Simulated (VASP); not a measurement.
# Nd2SiS (P4/mmm) in VASP: notebook, part 3 of 3

VASP 6.6.1.

**7. Single point, PBE**

This run uses another cell than the first one, of 25.63 Å³/atom.

INCAR

```
PREC = Accurate
ENCUT = 500
EDIFF = 1E-6
ISMEAR = -1
SIGMA = 0.15
LREAL = False
LASPH = True
NELM = 200
ALGO = Normal
ISIF = 2
LWAVE = False
LCHARG = True
GGA = PE
LELF = True
LVHAR = True
NBANDS = 24
GGA_COMPAT = False
LMAXMIX = 6
```

KPOINTS

```
regular mesh
0
Gamma
  12 12 8
```

POSCAR

```
Nd2SiS
1.0
    4.1699885372      0.0000000000      0.0000000000
    0.0000000000      4.1699885372      0.0000000000
    0.0000000000      0.0000000000      5.8948526836
Nd Si S
2 1 1
Direct
    0.0000000000      0.0000000000      0.5000000000
    0.5000000000      0.5000000000      0.0000000000
    0.0000000000      0.0000000000      0.0000000000
    0.5000000000      0.5000000000      0.5000000000
```

Potentials or basis: VASP PAW PBE potentials, release 64 (Nd_3, Si, S), 4f in core.

On the command line:

```console
$ cat potpaw_PBE.64/Nd_3/POTCAR potpaw_PBE.64/Si/POTCAR potpaw_PBE.64/S/POTCAR > POTCAR
$ mpirun -np 1 vasp_std > vasp.out
```

OUTCAR:

```text
PREC = Accurate
   ENCUT = 500
   EDIFF = 1E-6
   ISMEAR = -1
   LREAL = False
   LASPH = True
   NELM = 200
   ISIF = 2
   GGA = PE

 ion  position               nearest neighbor table
   1  0.000  0.000  0.500-   3 2.95   3 2.95   4 2.95   4 2.95   4 2.95   4 2.95
   2  0.500  0.500  0.000-   4 2.95   4 2.95   3 2.95   3 2.95   3 2.95   3 2.95
   3  0.000  0.000  0.000-   1 2.95   1 2.95   2 2.95   2 2.95   2 2.95   2 2.95
   4  0.500  0.500  0.500-   2 2.95   2 2.95   1 2.95   1 2.95   1 2.95   1 2.95

  LATTYP: Found a simple tetragonal cell.
[... 847 lines left out ...]
  --------------------------------------------------------------------------------------
  -------------------------------------------------------------------------------------
  Total        0.0923465      0.0923465      0.1029093      0.0000000      0.0000000      0.0000000
  in kB        1.4434061      1.4434061      1.6085050      0.0000000      0.0000000      0.0000000
  external PRESSURE =       1.4984391 kB  Pullay stress =       0.0000000 kB

 VOLUME and BASIS-vectors are now :
 -----------------------------------------------------------------------------
  energy-cutoff  :      500.00
  volume of cell :      102.50
      direct lattice vectors                 reciprocal lattice vectors
     4.169988537  0.000000000  0.000000000     0.239808813  0.000000000  0.000000000
     0.000000000  4.169988537  0.000000000     0.000000000  0.239808813  0.000000000
     0.000000000  0.000000000  5.894852684     0.000000000  0.000000000  0.169639523

 POSITION                                       TOTAL-FORCE (eV/Angst)
 -----------------------------------------------------------------------------------
      0.00000      0.00000      2.94743         0.000000      0.000000      0.000000
      2.08499      2.08499      0.00000         0.000000      0.000000      0.000000
      0.00000      0.00000      0.00000         0.000000      0.000000      0.000000
      2.08499      2.08499      2.94743         0.000000      0.000000      0.000000
 -----------------------------------------------------------------------------------
    total drift:                                0.000000      0.000000     -0.000000

  FREE ENERGIE OF THE ION-ELECTRON SYSTEM (eV)
  ---------------------------------------------------
  free  energy   TOTEN  =       -24.5714304005 eV

  energy  without entropy=      -24.4834194266  energy(sigma->0) =      -24.52742491
```

OSZICAR:

```text
N       E                     dE             d eps       ncg     rms          rms(c)
DAV:   1     0.217269333131E+03    0.21727E+03   -0.14123E+04  6720   0.116E+03
DAV:   2    -0.101129042252E+02   -0.22738E+03   -0.21707E+03  8032   0.288E+02
DAV:   3    -0.246315524202E+02   -0.14519E+02   -0.14380E+02 11328   0.609E+01
DAV:   4    -0.254056662421E+02   -0.77411E+00   -0.77233E+00  9424   0.127E+01
DAV:   5    -0.254281666849E+02   -0.22500E-01   -0.22498E-01 10064   0.196E+00    0.888E+00
DAV:   6    -0.246492968900E+02    0.77887E+00   -0.13943E+00  8648   0.589E+00    0.536E+00
DAV:   7    -0.245814064404E+02    0.67890E-01   -0.44176E-01 10264   0.337E+00    0.188E+00
DAV:   8    -0.245730468568E+02    0.83596E-02   -0.66739E-02  9272   0.119E+00    0.371E-01
DAV:   9    -0.245711447733E+02    0.19021E-02   -0.89496E-03  8576   0.464E-01    0.149E-01
DAV:  10    -0.245713842023E+02   -0.23943E-03   -0.92939E-04 10336   0.133E-01    0.813E-02
DAV:  11    -0.245714326854E+02   -0.48483E-04   -0.25769E-04  8672   0.107E-01    0.262E-02
DAV:  12    -0.245714311911E+02    0.14943E-05   -0.22270E-05  9544   0.252E-02    0.150E-02
DAV:  13    -0.245714304005E+02    0.79063E-06   -0.12897E-06  6672   0.600E-03
   1 F= -.24571430E+02 E0= -.24527425E+02  d E =-.880110E-01
```

stdout:

```text
POSCAR found type information on POSCAR NdSiS
 POSCAR found :  3 types and       4 ions
 scaLAPACK will be used
 LDA part: xc-table for (Slater+PW92), standard interpolation
 POSCAR, INCAR and KPOINTS ok, starting setup
 FFT: planning ... GRIDC
 FFT: planning ... GRID_SOFT
 FFT: planning ... GRID
 WAVECAR not read
 entering main loop
```

Run time: 2.3 min. Hardware: 1 thread of Intel Xeon 6975P-C (Granite Rapids), shared host; peak memory 0.42 GiB.

What came out:

```
Free energy            : -24.5714 eV
Pressure               : 0.1 GPa
Band gap on the k mesh : zero (bands 16 and 17 overlap by 1.21 eV)
```

Levels at points of the mesh, in eV from the Fermi level:
```csv
k point,band 14,band 15,band 16,band 17,band 18,band 19
"(0.00, 0.00, 0.00)",-1.04,0.39,0.89,0.89,0.93,1.45
"(0.50, 0.00, 0.00)",-2.59,-1.10,-1.05,1.90,2.30,2.67
"(0.50, 0.50, 0.00)",-1.00,-1.00,-0.02,-0.02,0.83,2.79
"(0.00, 0.00, 0.50)",-2.12,-0.49,0.01,0.41,0.41,1.90
"(0.50, 0.00, 0.50)",-2.46,-2.06,-1.35,3.09,3.25,3.39
"(0.50, 0.50, 0.50)",-1.50,-1.28,-1.28,1.80,1.80,2.92
```

Caveat: spin-orbit coupling is left out, which moves the levels of the heavy elements; the 4f electrons are frozen in the core, so they carry no moment and show no levels; the run has no spin polarisation. With open d or f shells a metallic result of PBE can be an artefact of self-interaction; +U or a hybrid may open a gap.

**8. The runs side by side**

| task | cell | k mesh | smearing | gap on the mesh (eV) | pressure (GPa) |
| --- | --- | --- | --- | --- | --- |
| single point | a = 3.887, b = 3.887, c = 5.493 Å, 4 atoms | 4 × 4 × 4 | gaussian 0.1 eV | none | 23.2 |
| single point | a = 4.163, b = 4.163, c = 5.889 Å, 4 atoms | 4 × 4 × 4 | gaussian 0.1 eV | none | 0.4 |
| relaxation of cell and atoms | relaxed from a = 3.887, b = 3.887, c = 5.493 Å, 4 atoms | 4 × 4 × 4 | gaussian 0.1 eV | none | 0.1 |
| single point | a = 4.170, b = 4.170, c = 5.894 Å, 4 atoms | 12 × 12 × 8 | gaussian 0.1 eV | none | 0.2 |
| single point | a = 4.170, b = 4.170, c = 5.895 Å, 4 atoms | 12 × 12 × 8 | fermi-dirac 0.15 eV | none | 0.1 |

Alike in all rows: level PBE; potentials or basis VASP PAW PBE potentials, release 64 (Nd_3, Si, S), 4f in core; no spin polarisation; cutoff (eV) 500.

Caveats: some runs use coarse meshes; spin-orbit coupling is left out, which moves the levels of the heavy elements; the 4f electrons are frozen in the core, so they carry no moment and show no levels; the run has no spin polarisation; the volume moved by over 15 % at a fixed basis, so the end points are rough (at least some runs).

Absolute energies hang on the potentials; compare differences alone.
